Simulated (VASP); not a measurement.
# GW on RbCl: a test of the settings

How far does the GW correction to the gap of RbCl depend on the settings? The starting structure is a measured crystal structure from the Crystallography Open Database. Cell and atoms stay as given.

Program: VASP 6.6.1. Level of theory: GW on LDA orbitals, with plane waves and PAW data sets made for GW. Results are calculated unless marked as measured.

## (1) Starting point

The structure is cubic, space group Fm-3m (No. 225). The conventional cell has a = 6.579 Å, b = 6.579 Å, c = 6.579 Å, α = 90.00°, β = 90.00°, γ = 90.00°. Nearest to Rb lie 6 Cl at 3.29 Å. Nearest to Cl lie 6 Rb at 3.29 Å. Farther neighbours and most contacts between anions are not listed.

## (2) G0W0 (response cutoff 100 eV, 4×4×4 mesh)

It reads the orbitals and their derivatives (WAVECAR and WAVEDER) of a run with the empty bands, which follows a ground-state run; neither is shown.

Input file INCAR:

```
SYSTEM = RbCl
PREC = Accurate
ENCUT = 300
ISMEAR = 0
SIGMA = 0.01
LREAL = .FALSE.
GGA = CA
NBANDS = 164
ALGO = EVGW0
NELMGW = 1
ENCUTGW = 100
NOMEGA = 40
PRECFOCK = Fast
NBANDSGW = 16
LWAVE = .FALSE.
LCHARG = .FALSE.
```

Input file POSCAR:

```
RbCl
1.0
    0.0000000000      3.2895000000      3.2895000000
    3.2895000000      0.0000000000      3.2895000000
    3.2895000000      3.2895000000      0.0000000000
Rb Cl
1 1
Direct
    0.0000000000      0.0000000000      0.0000000000
    0.5000000000      0.5000000000      0.5000000000
```

Input file KPOINTS:

```
Automatic mesh
0
Gamma
4 4 4
0 0 0
```

The projector-augmented-wave data sets are Rb_sv_GW and Cl_GW (LDA family, release 64).

Launch:

```sh
$ mpirun -np 4 vasp_std
```

The program printed:

```text
[banner, memory and clock lines left out]
running    4 mpi-ranks, on    1 nodes
 distrk:  each k-point on    4 cores,    1 groups
 distr:  one band on    1 cores,    4 groups

 POSCAR found type information on POSCAR RbCl
 POSCAR found :  2 types and       2 ions
|                                                                             |
|           W    W    AA    RRRRR   N    N  II  N    N   GGGG   !!!           |
|           W    W   A  A   R    R  NN   N  II  NN   N  G    G  !!!           |
|           W    W  A    A  R    R  N N  N  II  N N  N  G       !!!           |
|           W WW W  AAAAAA  RRRRR   N  N N  II  N  N N  G  GGG   !            |
|           WW  WW  A    A  R   R   N   NN  II  N   NN  G    G                |
|           W    W  A    A  R    R  N    N  II  N    N   GGGG   !!!           |
|                                                                             |
|     The default for ENCUTGWSOFT is different in this version of VASP.       |
|     please manually set ENCUTGWSOFT =100 in the INCAR file.                 |
|                                                                             |

 LDA part: xc-table for (Slater(with rela. corr.)+CA(PZ))
 , standard interpolation
 found WAVECAR, reading the header
 POSCAR, INCAR and KPOINTS ok, starting setup
 FFT: planning ... GRIDC
 FFT: planning ... GRID_SOFT
 FFT: planning ... GRID
 reading WAVECAR
 the WAVECAR file was read successfully
 initial charge from wavefunction
 available memory per node:    244.48 GB, setting MAXMEM to    250351

 The Fermi energy was updated, please check that it is located mid-gap
 values below the HOMO (VB) or above the LUMO (CB) will cause erroneous energies
 E-fermi :   0.7179

 calculate exact exchange contribution
 the WAVEDER file was read successfully
energies w=
    0.000    0.000    1.004    0.000    2.003    0.000    2.990    0.000
    3.961    0.000    4.914    0.000    5.846    0.000    6.757    0.000
    7.648    0.000    8.522    0.000    9.379    0.000   10.225    0.000
   11.062    0.000   11.896    0.000   12.730    0.000   13.570    0.000
   14.422    0.000   15.292    0.000   16.186    0.000   17.114    0.000
   18.084    0.000   19.107    0.000   20.196    0.000   21.366    0.000
   22.637    0.000   24.033    0.000   25.585    0.000   27.333    0.000
   29.330    0.000   31.648    0.000   34.386    0.000   37.689    0.000
   41.768    0.000   46.949    0.000   53.765    0.000   63.140    0.000
   76.840    0.000   98.703    0.000  138.935    0.000  236.733    0.000
 responsefunction array rank=     172
 LDA part: xc-table for (Slater(with rela. corr.)+CA(PZ))
 , standard interpolation

 min. memory requirement per mpi rank    136.1 MB, per node    544.3 MB

 allocating  10 responsefunctions rank=   172
 shmem allocating  40 responsefunctions rank=   172
 response function shared by NCSHMEM nodes    1
 Doing           10  frequencies on each core in blocks of           40
NQ=   1    0.0000    0.0000    0.0000,
|.........|.........|.........|.........|.........|.........|.........|.........
 performed        201000 updates of chi_q(r,r)
 total number of BLAS operations         46.09 Gflops
NQ=   2    0.2500    0.0000    0.0000,
|.........|.........|.........|.........|.........|.........|.........|.........
 performed        591000 updates of chi_q(r,r)
 total number of BLAS operations        128.11 Gflops
NQ=   3    0.5000    0.0000    0.0000,
|.........|.........|.........|.........|.........|.........|.........|.........
 performed        887000 updates of chi_q(r,r)
 total number of BLAS operations        194.99 Gflops
NQ=   4    0.2500    0.2500    0.0000,
|.........|.........|.........|.........|.........|.........|.........|.........
 performed       1240000 updates of chi_q(r,r)
 total number of BLAS operations        272.07 Gflops
NQ=   5    0.5000    0.2500    0.0000,
|.........|.........|.........|.........|.........|.........|.........|.........
 performed       1714000 updates of chi_q(r,r)
 total number of BLAS operations        374.20 Gflops
NQ=   6   -0.2500    0.2500    0.0000,
|.........|.........|.........|.........|.........|.........|.........|.........
 performed       2136000 updates of chi_q(r,r)
 total number of BLAS operations        465.03 Gflops
NQ=   7    0.5000    0.5000    0.0000,
|.........|.........|.........|.........|.........|.........|.........|.........
 performed       2411000 updates of chi_q(r,r)
 total number of BLAS operations        514.56 Gflops
NQ=   8   -0.2500    0.5000    0.2500,
|.........|.........|.........|.........|.........|.........|.........|.........
 performed       2770000 updates of chi_q(r,r)
 total number of BLAS operations        584.49 Gflops
 resolving degeneracies of screened two electron integrals

 calculate QP shifts <psi_nk| G(iteration)W_0 |psi_nk>: iteration 1
 entering main loop
```

Run time: 19 s. Hardware: 4 MPI ranks of Intel Xeon 6975P-C (Granite Rapids), shared host; peak memory 0.76 GiB.

Lines that name or quote the potential files are left out of all logs, and their timing lines are given in words.

OUTCAR, selected parts (step 2):

```text
ion  position               nearest neighbor table
   1  0.000  0.000  0.000-
   2  0.500  0.500  0.500-

  LATTYP: Found a face centered cubic cell.
 ALAT       =     6.5790000000

 Subroutine GETGRP returns: Found 48 space group operations
 (whereof 48 operations were pure point group operations)

The static configuration has the point symmetry O_h .

 Found      8 irreducible k-points:

   k-points           NKPTS =      8   k-points in BZ     NKDIM =     64   number of bands    NBANDS=    164

   dimension x,y,z NGX =    28 NGY =   28 NGZ =   28
   dimension x,y,z NGXF=    56 NGYF=   56 NGZF=   56

   ENCUT  =  300.0 eV  22.05 Ry    4.70 a.u.   6.57  6.57  6.57*2*pi/ulx,y,z

   NELECT =      16.0000    total number of electrons

  energy-cutoff  :      300.00
  volume of cell :       71.19
      direct lattice vectors                 reciprocal lattice vectors
     0.000000000  3.289500000  3.289500000    -0.151998784  0.151998784  0.151998784
     3.289500000  0.000000000  3.289500000     0.151998784 -0.151998784  0.151998784
     3.289500000  3.289500000  0.000000000     0.151998784  0.151998784 -0.151998784

 k-points in reciprocal lattice and weights: Automatic mesh
   0.00000000  0.00000000  0.00000000       0.016
   0.25000000  0.00000000  0.00000000       0.125
   0.50000000  0.00000000  0.00000000       0.062
   0.25000000  0.25000000  0.00000000       0.094
   0.50000000  0.25000000  0.00000000       0.375
  -0.25000000  0.25000000  0.00000000       0.188
   0.50000000  0.50000000  0.00000000       0.047
  -0.25000000  0.50000000  0.25000000       0.094

 E-fermi :   0.7179

 QP shifts <psi_nk| G(iteration)W_0 |psi_nk>: iteration 1
 for sc-GW calculations column KS-energies equals QP-energies in previous step
 and V_xc(KS)=  KS-energies - (<T + V_ion + V_H > + <T+V_H+V_ion>^1  + <V_x>^1)
 k-point   1 :       0.0000    0.0000    0.0000
  band No.  KS-energies  QP-energies   sigma(KS)   V_xc(KS)     V^pw_x(r,r')   Z            occupation Imag(sigma)
    ...
      5      -9.4551     -11.9852     -18.3397     -15.2494     -20.8295       0.8187       2.0000       0.1382
      6      -1.5641      -3.2621     -16.2564     -14.1029     -18.4096       0.7885       2.0000       0.1228
      7      -1.5641      -3.2621     -16.2564     -14.1029     -18.4096       0.7885       2.0000       0.1228
      8      -1.5641      -3.2621     -16.2564     -14.1029     -18.4096       0.7885       2.0000       0.1228
      9       2.9999       4.1837      -5.8962      -7.2739      -3.0544       0.8593       0.0000      -0.0848
     10       6.1413       7.6760      -6.2874      -8.0944      -3.2864       0.8493       0.0000      -0.0953
     11       6.1413       7.6760      -6.2874      -8.0944      -3.2864       0.8493       0.0000      -0.0953
     12       6.1413       7.6760      -6.2874      -8.0944      -3.2864       0.8493       0.0000      -0.0953
    ...

 k-point   2 :       0.2500    0.0000    0.0000
  band No.  KS-energies  QP-energies   sigma(KS)   V_xc(KS)     V^pw_x(r,r')   Z            occupation Imag(sigma)
    ...
      5      -9.4423     -11.9414     -18.3117     -15.2586     -20.8404       0.8185       2.0000       0.1421
      6      -2.0886      -3.8195     -15.3164     -13.1115     -17.4221       0.7850       2.0000       0.1275
      7      -1.7503      -3.4673     -16.0004     -13.8197     -18.1585       0.7873       2.0000       0.1249
      8      -1.7503      -3.4673     -16.0004     -13.8197     -18.1585       0.7873       2.0000       0.1249
      9       4.2977       5.5409      -6.6199      -8.0862      -3.7566       0.8478       0.0000      -0.0879
     10       5.8683       7.2535      -6.1270      -7.7618      -3.1696       0.8473       0.0000      -0.0980
     11       6.9088       8.4955      -6.4694      -8.3453      -3.3744       0.8459       0.0000      -0.1037
     12       6.9088       8.4955      -6.4694      -8.3453      -3.3744       0.8459       0.0000      -0.1037
    ...

 k-point   3 :       0.5000    0.0000    0.0000
  band No.  KS-energies  QP-energies   sigma(KS)   V_xc(KS)     V^pw_x(r,r')   Z            occupation Imag(sigma)
    ...
      5      -9.4301     -11.8951     -18.2832     -15.2666     -20.8507       0.8172       2.0000       0.1461
      6      -2.4961      -4.2808     -14.8265     -12.5487     -16.9648       0.7835       2.0000       0.1362
      7      -1.9225      -3.6468     -15.7899     -13.5806     -17.9610       0.7805       2.0000       0.1281
      8      -1.9225      -3.6468     -15.7899     -13.5806     -17.9610       0.7805       2.0000       0.1281
      9       5.7781       6.9853      -5.8712      -7.2943      -2.9566       0.8484       0.0000      -0.0983
     10       6.0719       7.4909      -7.2616      -8.9667      -4.2545       0.8322       0.0000      -0.1073
     11       8.3570      10.1347      -7.2634      -9.3998      -3.9273       0.8321       0.0000      -0.1274
     12       8.3570      10.1347      -7.2634      -9.3998      -3.9273       0.8321       0.0000      -0.1274
    ...

 k-point   4 :       0.2500    0.2500    0.0000
  band No.  KS-energies  QP-energies   sigma(KS)   V_xc(KS)     V^pw_x(r,r')   Z            occupation Imag(sigma)
    ...
      5      -9.4722     -11.9703     -18.2682     -15.2028     -20.7787       0.8149       2.0000       0.1382
      6      -2.1329      -3.8792     -15.4110     -13.1808     -17.5583       0.7830       2.0000       0.1301
      7      -1.6367      -3.3469     -16.1675     -14.0002     -18.3182       0.7891       2.0000       0.1233
      8      -1.6367      -3.3469     -16.1675     -14.0002     -18.3182       0.7891       2.0000       0.1233
      9       4.3981       5.6825      -6.4547      -7.9677      -3.5367       0.8489       0.0000      -0.0894
     10       4.9792       6.3174      -5.7182      -7.2834      -2.8423       0.8550       0.0000      -0.0906
     11       7.6687       9.5377      -7.6325      -9.8421      -4.4718       0.8459       0.0000      -0.0965
     12       7.6757       9.3213      -6.7463      -8.7037      -3.5578       0.8407       0.0000      -0.1133
    ...

[... 4 further parts left out ...]
```

G0W0 (response cutoff 100 eV, 4×4×4 mesh): the quasiparticle gap on this mesh is 7.446 eV, +2.882 eV from the LDA gap on the same points, with 164 bands.

## (3) G0W0 (response cutoff 160 eV, 4×4×4 mesh)

It reads the orbitals and their derivatives (WAVECAR and WAVEDER) of a run with the empty bands, which follows a ground-state run; neither is shown.

INCAR: that of step 2 with these lines changed.

```diff
@@ -7,6 +7,6 @@
 GGA = CA
-NBANDS = 164
+NBANDS = 328
 ALGO = EVGW0
 NELMGW = 1
-ENCUTGW = 100
+ENCUTGW = 160
 NOMEGA = 40
```

POSCAR is that of step 2.

KPOINTS is that of step 2.

Launch:

```sh
$ mpirun -np 4 vasp_std
```

The program printed:

```text
[banner, memory and clock lines left out]
running    4 mpi-ranks, on    1 nodes
[...]
|                                                                             |
|           W    W    AA    RRRRR   N    N  II  N    N   GGGG   !!!           |
|           W    W   A  A   R    R  NN   N  II  NN   N  G    G  !!!           |
|           W    W  A    A  R    R  N N  N  II  N N  N  G       !!!           |
|           W WW W  AAAAAA  RRRRR   N  N N  II  N  N N  G  GGG   !            |
|           WW  WW  A    A  R   R   N   NN  II  N   NN  G    G                |
|           W    W  A    A  R    R  N    N  II  N    N   GGGG   !!!           |
|                                                                             |
|     The default for ENCUTGWSOFT is different in this version of VASP.       |
|     please manually set ENCUTGWSOFT =160 in the INCAR file.                 |
|                                                                             |

 LDA part: xc-table for (Slater(with rela. corr.)+CA(PZ))
[...]
total number of BLAS operations       1549.33 Gflops
NQ=   4    0.2500    0.2500    0.0000,
|.........|.........|.........|.........|.........|.........|.........|.........
 performed       2516000 updates of chi_q(r,r)
 total number of BLAS operations       2103.38 Gflops
NQ=   5    0.5000    0.2500    0.0000,
|.........|.........|.........|.........|.........|.........|.........|.........
 performed       3473000 updates of chi_q(r,r)
 total number of BLAS operations       2922.40 Gflops
NQ=   6   -0.2500    0.2500    0.0000,
|.........|.........|.........|.........|.........|.........|.........|.........
 performed       4325000 updates of chi_q(r,r)
 total number of BLAS operations       3651.64 Gflops
NQ=   7    0.5000    0.5000    0.0000,
|.........|.........|.........|.........|.........|.........|.........|.........
 performed       4883000 updates of chi_q(r,r)
 total number of BLAS operations       4174.32 Gflops
NQ=   8   -0.2500    0.5000    0.2500,
|.........|.........|.........|.........|.........|.........|.........|.........
 performed       5609000 updates of chi_q(r,r)
 total number of BLAS operations       4799.62 Gflops
 resolving degeneracies of screened two electron integrals

 calculate QP shifts <psi_nk| G(iteration)W_0 |psi_nk>: iteration 1
 entering main loop
[key lines of the parts left out:]
E-fermi :   0.7179
```

The job ended after 53 s (4 MPI ranks; peak memory 1.3 GiB; 3.5 min of CPU time).

Parts of OUTCAR (step 3):

```text
 QP shifts <psi_nk| G(iteration)W_0 |psi_nk>: iteration 1
 for sc-GW calculations column KS-energies equals QP-energies in previous step
 and V_xc(KS)=  KS-energies - (<T + V_ion + V_H > + <T+V_H+V_ion>^1  + <V_x>^1)
 k-point   1 :       0.0000    0.0000    0.0000
  band No.  KS-energies  QP-energies   sigma(KS)   V_xc(KS)     V^pw_x(r,r')   Z            occupation Imag(sigma)
    ...
      5      -9.4551     -12.2338     -18.6547     -15.2494     -20.8295       0.8160       2.0000       0.1367
      6      -1.5641      -3.4775     -16.5394     -14.1029     -18.4096       0.7853       2.0000       0.1257
      7      -1.5641      -3.4775     -16.5394     -14.1029     -18.4096       0.7853       2.0000       0.1257
      8      -1.5641      -3.4775     -16.5394     -14.1029     -18.4096       0.7853       2.0000       0.1257
      9       2.9999       4.1321      -5.9554      -7.2739      -3.0544       0.8587       0.0000      -0.0817
     10       6.1413       7.6073      -6.3671      -8.0944      -3.2864       0.8487       0.0000      -0.0892
     11       6.1413       7.6073      -6.3671      -8.0944      -3.2864       0.8487       0.0000      -0.0892
     12       6.1413       7.6073      -6.3671      -8.0944      -3.2864       0.8487       0.0000      -0.0892
    ...

[... 1 part as in an earlier step ...]

[... 2 further parts left out ...]
[key lines of the parts left out:]
E-fermi :   0.7179
```

G0W0 (response cutoff 160 eV, 4×4×4 mesh): the quasiparticle gap on this mesh is 7.610 eV, +3.046 eV from the LDA gap on the same points, with 328 bands.

## (4) G0W0 (response cutoff 240 eV, 4×4×4 mesh)

It reads the orbitals and their derivatives (WAVECAR and WAVEDER) of a run with the empty bands, which follows a ground-state run; neither is shown.

INCAR: that of step 3 with these lines changed.

```diff
@@ -7,6 +7,6 @@
 GGA = CA
-NBANDS = 328
+NBANDS = 604
 ALGO = EVGW0
 NELMGW = 1
-ENCUTGW = 160
+ENCUTGW = 240
 NOMEGA = 40
```

POSCAR is that of step 3.

KPOINTS is that of step 3.

Launch:

```sh
$ mpirun -np 4 vasp_std
```

The program printed:

```text
[banner, memory and clock lines left out]
running    4 mpi-ranks, on    1 nodes
[...]
|                                                                             |
|           W    W    AA    RRRRR   N    N  II  N    N   GGGG   !!!           |
|           W    W   A  A   R    R  NN   N  II  NN   N  G    G  !!!           |
|           W    W  A    A  R    R  N N  N  II  N N  N  G       !!!           |
|           W WW W  AAAAAA  RRRRR   N  N N  II  N  N N  G  GGG   !            |
|           WW  WW  A    A  R   R   N   NN  II  N   NN  G    G                |
|           W    W  A    A  R    R  N    N  II  N    N   GGGG   !!!           |
|                                                                             |
|     The default for ENCUTGWSOFT is different in this version of VASP.       |
|     please manually set ENCUTGWSOFT =240 in the INCAR file.                 |
|                                                                             |

 LDA part: xc-table for (Slater(with rela. corr.)+CA(PZ))
[...]
total number of BLAS operations       9719.35 Gflops
NQ=   4    0.2500    0.2500    0.0000,
|.........|.........|.........|.........|.........|.........|.........|.........
 performed       4661000 updates of chi_q(r,r)
 total number of BLAS operations      13435.50 Gflops
NQ=   5    0.5000    0.2500    0.0000,
|.........|.........|.........|.........|.........|.........|.........|.........
 performed       6430000 updates of chi_q(r,r)
 total number of BLAS operations      18567.10 Gflops
NQ=   6   -0.2500    0.2500    0.0000,
|.........|.........|.........|.........|.........|.........|.........|.........
 performed       8006000 updates of chi_q(r,r)
 total number of BLAS operations      23138.33 Gflops
NQ=   7    0.5000    0.5000    0.0000,
|.........|.........|.........|.........|.........|.........|.........|.........
 performed       9041000 updates of chi_q(r,r)
 total number of BLAS operations      26322.76 Gflops
NQ=   8   -0.2500    0.5000    0.2500,
|.........|.........|.........|.........|.........|.........|.........|.........
 performed      10385000 updates of chi_q(r,r)
 total number of BLAS operations      30247.50 Gflops
 resolving degeneracies of screened two electron integrals

 calculate QP shifts <psi_nk| G(iteration)W_0 |psi_nk>: iteration 1
 entering main loop
[key lines of the parts left out:]
E-fermi :   0.7179
```

Run time: 3.2 min. Hardware: 4 MPI ranks; peak memory 2.5 GiB; 13 min of CPU time.

Parts of OUTCAR (step 4):

```text
 QP shifts <psi_nk| G(iteration)W_0 |psi_nk>: iteration 1
 for sc-GW calculations column KS-energies equals QP-energies in previous step
 and V_xc(KS)=  KS-energies - (<T + V_ion + V_H > + <T+V_H+V_ion>^1  + <V_x>^1)
 k-point   1 :       0.0000    0.0000    0.0000
  band No.  KS-energies  QP-energies   sigma(KS)   V_xc(KS)     V^pw_x(r,r')   Z            occupation Imag(sigma)
    ...
      5      -9.4551     -12.4557     -18.9336     -15.2494     -20.8295       0.8144       2.0000       0.0400
      6      -1.5641      -3.6237     -16.7272     -14.1029     -18.4096       0.7848       2.0000       0.0848
      7      -1.5641      -3.6237     -16.7272     -14.1029     -18.4096       0.7848       2.0000       0.0848
      8      -1.5641      -3.6237     -16.7272     -14.1029     -18.4096       0.7848       2.0000       0.0848
      9       2.9999       4.0744      -6.0212      -7.2739      -3.0544       0.8578       0.0000      -0.1151
     10       6.1413       7.5664      -6.4153      -8.0944      -3.2864       0.8487       0.0000      -0.1103
     11       6.1413       7.5664      -6.4153      -8.0944      -3.2864       0.8487       0.0000      -0.1103
     12       6.1413       7.5664      -6.4153      -8.0944      -3.2864       0.8487       0.0000      -0.1103
    ...

[... 1 part as in an earlier step ...]

[... 2 further parts left out ...]
[key lines of the parts left out:]
E-fermi :   0.7179
```

G0W0 (response cutoff 240 eV, 4×4×4 mesh): the quasiparticle gap on this mesh is 7.698 eV, +3.134 eV from the LDA gap on the same points, with 604 bands.

[end of part 1 of 2]

[Lines on the potential files, build, host, timing and source positions are cut from VASP's logs without a mark.]

[Logs are printed without paths, hosts, clocks, repeated set-up lines and the standing remarks that a program may print on its own settings, such as how far it seeks lower states.]

[Hosts, paths, dates, database ids (printed as entryN), source tags and the programs' standing remarks are cut or masked in the printed files.]
